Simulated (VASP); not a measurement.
# HgPt (P4/mmm) in VASP: further runs, part 2 of 2

VASP 6.6.1. Earlier steps stand in the parts before.

## (3) Single point, r2SCAN

This run uses another cell than the first one, of 17.59 Å³/atom.

The input, POSCAR:

```
HgPt
1.0
    3.0039053839      0.0000000000      0.0000000000
    0.0000000000      3.0039053839      0.0000000000
    0.0000000000      0.0000000000      3.8988873265
Hg Pt
1 1
Direct
    0.0000000000      0.0000000000      0.0000000000
    0.5000000000      0.5000000000      0.5000000000
```

The input, INCAR.step1:

```
PREC = Accurate
ENCUT = 520
ISMEAR = 0
SIGMA = 0.1
LREAL = F
LASPH = T
NELM = 80
NBANDS = 18
GGA = PE
ALGO = Normal
EDIFF = 1E-4
LWAVE = T
LCHARG = F
```

The input, INCAR.step2:

```
PREC = Accurate
ENCUT = 520
EDIFF = 1E-6
ISMEAR = 0
SIGMA = 0.1
LREAL = F
LASPH = T
NELM = 80
ALGO = Normal
ISIF = 2
LWAVE = F
LCHARG = F
METAGGA = R2SCAN
LMIXTAU = T
NBANDS = 18
ISTART = 1
```

The input, KPOINTS:

```
Automatic mesh
0
Gamma
  14 14 12
```

Potentials or basis: VASP PAW PBE potentials, release 64 (Hg, Pt).

Command:

```console
cat potpaw_PBE.64/Hg/POTCAR potpaw_PBE.64/Pt/POTCAR > POTCAR
cp INCAR.step1 INCAR
mpirun -np 1 vasp_std > vasp.out
cp INCAR.step2 INCAR
mpirun -np 1 vasp_std > vasp.out
```

OUTCAR:

```text
PREC = Accurate
   ENCUT = 520
   EDIFF = 1E-6
   ISMEAR = 0
   LREAL = F
   LASPH = T
   NELM = 80
   ISIF = 2
   METAGGA = R2SCAN
   ISTART = 1

 ion  position               nearest neighbor table
   1  0.000  0.000  0.000-   2 2.88   2 2.88   2 2.88   2 2.88   2 2.88   2 2.88   2 2.88   2 2.88

   2  0.500  0.500  0.500-   1 2.88   1 2.88   1 2.88   1 2.88   1 2.88   1 2.88   1 2.88   1 2.88

  LATTYP: Found a simple tetragonal cell.
 ALAT       =     3.0039053839
 C/A-ratio  =     1.2979394582

[... 192 lines left out ...]
      3      -1.9078      2.00000
      4      -0.5199      2.00000
      5      -0.5199      2.00000
      6       0.0476      2.00000
[... 481 lines left out ...]
      5      -0.8612      2.00000
      6       0.7045      2.00000
[... 10 lines left out ...]
     17      20.3863      0.00000
     18      20.8403      0.00000

 [... further k-points ...]
[... 5 lines left out ...]
  --------------------------------------------------------------------------------------
  -------------------------------------------------------------------------------------
  Total        0.3172096      0.3172096      0.3956682      0.0000000     -0.0000000      0.0000000
  in kB       14.4458710     14.4458710     18.0189116      0.0000000     -0.0000000      0.0000000
  external PRESSURE =      15.6368845 kB  Pullay stress =       0.0000000 kB

 VOLUME and BASIS-vectors are now :
 -----------------------------------------------------------------------------
  energy-cutoff  :      520.00
  volume of cell :       35.18
      direct lattice vectors                 reciprocal lattice vectors
     3.003905384  0.000000000  0.000000000     0.332899966  0.000000000  0.000000000
     0.000000000  3.003905384  0.000000000     0.000000000  0.332899966  0.000000000
     0.000000000  0.000000000  3.898887327     0.000000000  0.000000000  0.256483431

 POSITION                                       TOTAL-FORCE (eV/Angst)
 -----------------------------------------------------------------------------------
      0.00000      0.00000      0.00000         0.000000      0.000000      0.000000
      1.50195      1.50195      1.94944         0.000000      0.000000      0.000000
 -----------------------------------------------------------------------------------
    total drift:                                0.000000      0.000000     -0.000000

  FREE ENERGIE OF THE ION-ELECTRON SYSTEM (eV)
  ---------------------------------------------------
  free  energy   TOTEN  =      -100.8166275380 eV

  energy  without entropy=     -100.8141517937  energy(sigma->0) =     -100.81538967
```

OSZICAR.step1:

```text
N       E                     dE             d eps       ncg     rms          rms(c)
DAV:   1     0.148424417407E+03    0.14842E+03   -0.11780E+04  9312   0.120E+03
DAV:   2    -0.320228387349E+01   -0.15163E+03   -0.14340E+03  9482   0.293E+02
DAV:   3    -0.642326949080E+01   -0.32210E+01   -0.32055E+01 10522   0.468E+01
DAV:   4    -0.643550043873E+01   -0.12231E-01   -0.12229E-01 10032   0.266E+00
DAV:   5    -0.643561188550E+01   -0.11145E-03   -0.11145E-03 10084   0.286E-01    0.120E+01
DAV:   6    -0.617166474749E+01    0.26395E+00   -0.40046E-01 10450   0.976E+00    0.849E+00
DAV:   7    -0.613434786498E+01    0.37317E-01   -0.18713E-01  9742   0.367E+00    0.226E+00
DAV:   8    -0.612958755338E+01    0.47603E-02   -0.26894E-02  9668   0.133E+00    0.651E-01
DAV:   9    -0.612901525406E+01    0.57230E-03   -0.32107E-03  9578   0.806E-01    0.150E-01
DAV:  10    -0.612902568771E+01   -0.10434E-04   -0.12622E-04  7514   0.901E-02
   1 F= -.61290257E+01 E0= -.61276743E+01  d E =-.270286E-02
```

Wall time 4.6 min (1 thread of Intel Xeon Platinum 8259CL at 2.50GHz (Skylake/Cascade Lake), shared host); peak memory 0.29 GiB.

What came out:

```
Free energy            : -100.8166 eV
Pressure               : 1.6 GPa
Band gap on the k mesh : zero (bands 11 and 12 overlap by 4.10 eV)
```

Caveat: the PAW data sets were made with another functional, which shifts forces and pressure a little; spin-orbit coupling is left out, which moves the levels of the heavy elements.

## (4) Single point, r2SCAN (18.12 Å³/atom)

This run uses another cell than the first one, of 18.12 Å³/atom.

The input, POSCAR:

```
HgPt
1.0
    3.0336489557      0.0000000000      0.0000000000
    0.0000000000      3.0336489557      0.0000000000
    0.0000000000      0.0000000000      3.9374926820
Hg Pt
1 1
Direct
    0.0000000000      0.0000000000      0.0000000000
    0.5000000000      0.5000000000      0.5000000000
```

The input, INCAR.step1:

```
PREC = Accurate ; ENCUT = 520
ISMEAR = 0 ; SIGMA = 0.1
LREAL = False ; LASPH = True
NELM = 80 ; NBANDS = 18
GGA = PE ; ALGO = Normal
EDIFF = 1E-4 ; LWAVE = True
LCHARG = False
```

The input, INCAR.step2:

```
PREC = Accurate ; ENCUT = 520
EDIFF = 1E-6 ; ISMEAR = 0
SIGMA = 0.1 ; LREAL = False
LASPH = True ; NELM = 80
ALGO = Normal ; ISIF = 2
LWAVE = False ; LCHARG = False
METAGGA = R2SCAN ; LMIXTAU = True
NBANDS = 18 ; ISTART = 1
```

The input, KPOINTS:

```
regular mesh
0
Gamma
  14 14 12
```

Command:

```console
cat potpaw_PBE.64/Hg/POTCAR potpaw_PBE.64/Pt/POTCAR > POTCAR
cp INCAR.step1 INCAR
mpirun -np 1 vasp_std > vasp.out
cp INCAR.step2 INCAR
mpirun -np 1 vasp_std > vasp.out
```

Wall time 5.5 min (1 thread of Intel Xeon Platinum 8259CL at 2.50GHz (Skylake/Cascade Lake), shared host); peak memory 0.29 GiB.

It converged, with:

```yaml
Free_energy: -100.8115 eV
Pressure: -3.1 GPa
Band_gap_on_the_k_mesh: zero (bands 11 and 12 overlap by 4.00 eV)
```

Stress tensor (GPa, compression positive):
```
-3.18  0.00  0.00
 0.00 -3.18  0.00
 0.00  0.00 -2.92
```

Levels at points of the mesh, in eV from the Fermi level:
```tsv
k point	band 9	band 10	band 11	band 12	band 13	band 14
(0.00, 0.00, 0.00)	-1.20	-1.20	-0.93	1.77	6.31	8.79
(0.50, 0.00, 0.00)	-3.58	-2.27	-1.62	0.81	8.77	9.85
(0.50, 0.50, 0.00)	-1.52	-0.01	0.23	0.23	3.75	5.14
(0.00, 0.00, 0.50)	-2.28	-2.08	-2.08	-1.06	13.68	13.68
(0.50, 0.00, 0.50)	-1.42	-1.20	-1.11	-0.80	2.43	2.96
(0.50, 0.50, 0.50)	-1.63	-0.01	1.62	5.12	6.01	6.01
```

Caveat: the cell stands under tension; the PAW data sets were made with another functional, which shifts forces and pressure a little; spin-orbit coupling is left out, which moves the levels of the heavy elements.

## (5) The runs side by side

| cell | gap on the mesh (eV) | pressure (GPa) |
| --- | --- | --- |
| a = 2.974, b = 2.974, c = 3.860 Å, 2 atoms | none | 7.3 |
| a = 3.004, b = 3.004, c = 3.899 Å, 2 atoms | none | 1.6 |
| a = 3.034, b = 3.034, c = 3.937 Å, 2 atoms | none | -3.1 |

Alike in all rows: task single point; level r2SCAN; potentials or basis VASP PAW PBE potentials, release 64 (Hg, Pt); no spin polarisation; k mesh 14 × 14 × 12; cutoff (eV) 520; smearing gaussian 0.1 eV.

Caveats: the PAW data sets were made with another functional, which shifts forces and pressure a little; spin-orbit coupling is left out, which moves the levels of the heavy elements; the cell stands under pressure (at least some runs); the cell stands under tension (at least some runs).

Total energies depend on the potentials used, so only differences within one code and one set of settings carry meaning.
